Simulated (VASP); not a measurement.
Set up this calculation in VASP 6.6.1, as the native input.

```yaml
Task: single point
Functional: PBE
Potentials_or_basis: VASP PAW PBE potentials, release 64 (Y_sv, Sb)
Cutoff: 520 eV
k_mesh: 6 × 6 × 6
Occupations: gaussian, width 0.1 eV
Spin: no spin polarisation
Dipole_correction: no
Further_INCAR_settings: ALGO = Normal; EDIFF = 1e-07; NBANDS = 15
```

The structure of YSb lies in POSCAR:

```
YSb
1.0
    0.0000000000      3.0950000000      3.0950000000
    3.0950000000      0.0000000000      3.0950000000
    3.0950000000      3.0950000000      0.0000000000
Y Sb
1 1
Direct
    0.5000000000      0.5000000000      0.5000000000
    0.0000000000      0.0000000000      0.0000000000
```

The input as run:

INCAR

```
SYSTEM = YSb
PREC = Accurate
ENCUT = 520
EDIFF = 1E-7
ISMEAR = 0
SIGMA = 0.1
LREAL = .FALSE.
LASPH = .TRUE.
NELM = 80
ALGO = Normal
ISIF = 2
LWAVE = .FALSE.
LCHARG = .FALSE.
GGA = PE
NBANDS = 15
```

KPOINTS

```
regular mesh
0
G
  6 6 6
  0 0 0
```

Potentials or basis: VASP PAW PBE potentials, release 64 (Y_sv, Sb).

The run is started by

```sh
$ cat potpaw_PBE.64/Y_sv/POTCAR potpaw_PBE.64/Sb/POTCAR > POTCAR
$ mpirun -np 1 vasp_std > vasp.out
```

It gave:

```yaml
Pressure: 0.5 GPa
Band_gap_on_the_k_mesh: none (metal or under the smearing width)
```

Run time: 30 s on 1 thread of Intel(R) Xeon(R) Platinum 8259CL CPU @ 2.50GHz (Skylake/Cascade Lake), on a shared host, peak memory 0.22 GiB.
